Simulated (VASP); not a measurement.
# Se: molecular dynamics with a thermostat

Se, Pm-3m (no. 221), 16 atoms in the cell. PBE, molecular dynamics; PAW potentials Se (PBE set).

Ensemble: Nose-Hoover chain; Temperature set (K): 600.

## Input

INCAR:
```
ALGO = Fast
EDIFF = 1E-6
ENCUT = 210
GGA = PE
IBRION = 0
ISIF = 2
ISMEAR = -1
ISYM = 0
KPAR = 2
LASPH = T
LCHARG = F
LREAL = Auto
LWAVE = F
MDALGO = 4
NELM = 60
NELMIN = 4
NHC_NCHAINS = 3
NHC_PERIOD = 30
NSW = 60
POTIM = 3.0
PREC = Normal
RANDOM_SEED = 915349 0 0
SIGMA = 0.05
TEBEG = 600
```

KPOINTS:
```
k-points
0
Monkhorst-Pack
  2 2 1
```

POSCAR:
```
Se
1.0
    5.6211260400      0.0000000000      0.0000000000
    0.0000000000      5.6211260400      0.0000000000
    0.0000000000      0.0000000000     11.2422520800
Se
16
Direct
    0.0000000000      0.0000000000      0.0000000000
    0.0000000000      0.0000000000      0.2500000000
    0.0000000000      0.0000000000      0.5000000000
    0.0000000000      0.0000000000      0.7500000000
    0.0000000000      0.5000000000      0.0000000000
    0.0000000000      0.5000000000      0.2500000000
    0.0000000000      0.5000000000      0.5000000000
    0.0000000000      0.5000000000      0.7500000000
    0.5000000000      0.0000000000      0.0000000000
    0.5000000000      0.0000000000      0.2500000000
    0.5000000000      0.0000000000      0.5000000000
    0.5000000000      0.0000000000      0.7500000000
    0.5000000000      0.5000000000      0.0000000000
    0.5000000000      0.5000000000      0.2500000000
    0.5000000000      0.5000000000      0.5000000000
    0.5000000000      0.5000000000      0.7500000000
```

Commands:
```
cat potpaw_PBE.64/Se/POTCAR > POTCAR
mpirun -np 2 vasp_std > vasp.out
```

## Result

- Mean temperature (K): 531
- Spread of the conserved energy (meV/atom): 0.19
- Rise of the mean potential energy above the start (meV/atom): 24.4
- Electronic steps per ionic step after the first: 6.2

Course of the run:

| Time (fs) | Temperature (K) | Potential energy less the first (meV/atom) | Conserved energy less the first (meV/atom) |
|---|---|---|---|
| 3 | 600 | 0.0 | 0.00 |
| 18 | 557 | 5.3 | 0.01 |
| 30 | 480 | 14.8 | 0.02 |
| 45 | 379 | 27.8 | 0.05 |
| 57 | 344 | 33.3 | 0.07 |
| 72 | 442 | 24.1 | 0.02 |
| 84 | 580 | 11.1 | -0.08 |
| 99 | 595 | 15.7 | -0.08 |
| 111 | 506 | 31.3 | 0.01 |
| 126 | 529 | 34.2 | -0.02 |
| 138 | 595 | 31.2 | -0.03 |
| 153 | 599 | 36.5 | 0.06 |
| 165 | 619 | 37.6 | 0.08 |
| 180 | 687 | 32.8 | 0.06 |

REPORT:
```
MDALGO =   4
           NHC_NCHAINS =   3
            NHC_PERIOD =    30
            NHC_NRESPA =    1
                NHC_NS =  1
               SCALING =       0
                 CNEXP =     9.000   14.000
           RANDOM_SEED =            915349                0                0

   original number of atomic DOF:         45
   number of independent constraints:      0
   number of active DOF:                  45

========================================
         MD step No.       1
========================================

  Atomic velocities initialized by STEP_tb

  >Nose-Hoover_chains
                       xs       vs(fs^-1)
   nhc_s>   0.45992940E-10   0.61317532E-10
   nhc_s>  -0.13889371E-03  -0.18519805E-03
   nhc_s>  -0.13888889E-03  -0.18515946E-03

  >Energies
                    E_tot             E_pot             E_kin               EPS                ES
   e_b>   -0.49404477E+02   -0.50567825E+02    0.11633475E+01    0.14361312E-04   -0.14362452E-04

  >Temperature
               T_sim     T_inst
   tmprt>    600.000    600.000

           RANDOM_SEED =            915349               96                0

[... steps left out ...]

========================================
         MD step No.      60
========================================

  >Nose-Hoover_chains
                       xs       vs(fs^-1)
   nhc_s>  -0.33164555E+00  -0.11582517E-02
   nhc_s>   0.54787842E+00   0.22465675E-01
   nhc_s>  -0.13690303E+01  -0.32397061E-02

  >Energies
                    E_tot             E_pot             E_kin               EPS                ES
   e_b>   -0.49403456E+02   -0.50042454E+02    0.13325670E+01    0.12052617E+00   -0.81409486E+00

  >Temperature
               T_sim     T_inst
   tmprt>    600.000    687.276

           RANDOM_SEED =            915349               96                0
```

OSZICAR:
```
N       E                     dE             d eps       ncg     rms          rms(c)
DAV:   1     0.342652952226E+03    0.34265E+03   -0.23921E+04   228   0.701E+02
DAV:   2    -0.199377687621E+02   -0.36259E+03   -0.34758E+03   280   0.172E+02
DAV:   3    -0.490839916778E+02   -0.29146E+02   -0.27536E+02   264   0.514E+01
DAV:   4    -0.506365065446E+02   -0.15525E+01   -0.14976E+01   320   0.931E+00
DAV:   5    -0.506860513142E+02   -0.49545E-01   -0.48055E-01   304   0.152E+00    0.149E+01
RMM:   6    -0.505907927815E+02    0.95259E-01   -0.12320E-01   228   0.117E+00    0.888E+00
RMM:   7    -0.505717129666E+02    0.19080E-01   -0.27288E-01   229   0.178E+00    0.665E-01
RMM:   8    -0.505662052405E+02    0.55077E-02   -0.30932E-02   237   0.632E-01    0.262E-01
RMM:   9    -0.505669815038E+02   -0.77626E-03   -0.94497E-03   250   0.214E-01    0.107E-01
RMM:  10    -0.505676164116E+02   -0.63491E-03   -0.41271E-03   260   0.103E-01    0.468E-02
RMM:  11    -0.505677086357E+02   -0.92224E-04   -0.12397E-03   283   0.406E-02    0.196E-02
RMM:  12    -0.505677726010E+02   -0.63965E-04   -0.61956E-04   271   0.221E-02    0.997E-03
[... left out ...]
[... last step whole ...]
       N       E                     dE             d eps       ncg     rms          rms(c)
DAV:   1    -0.500418662720E+02   -0.17161E-01   -0.17723E-02   424   0.215E+00    0.224E-02
RMM:   2    -0.500423412942E+02   -0.47502E-03   -0.47462E-03   228   0.207E-01    0.850E-03
RMM:   3    -0.500424327660E+02   -0.91472E-04   -0.82257E-04   266   0.758E-02    0.971E-03
RMM:   4    -0.500424504821E+02   -0.17716E-04   -0.17978E-04   299   0.310E-02    0.868E-03
RMM:   5    -0.500424542211E+02   -0.37390E-05   -0.40915E-05   216   0.127E-02    0.724E-03
RMM:   6    -0.500424543884E+02   -0.16737E-06   -0.48436E-06   153   0.517E-03
     60 T=   687. E= -.49398949E+02 F= -.50042454E+02 E0= -.49996396E+02  EK= 0.13371E+01 SP= -.81E+00 SK= 0.12E+00
```

Limits: 180 fs of 16 atoms are too short for converged averages.

VASP 6.6.1 took 497 s on 2 cores (Intel Xeon Platinum 8259CL @ 2.50GHz (Skylake/Cascade Lake)), a shared host.
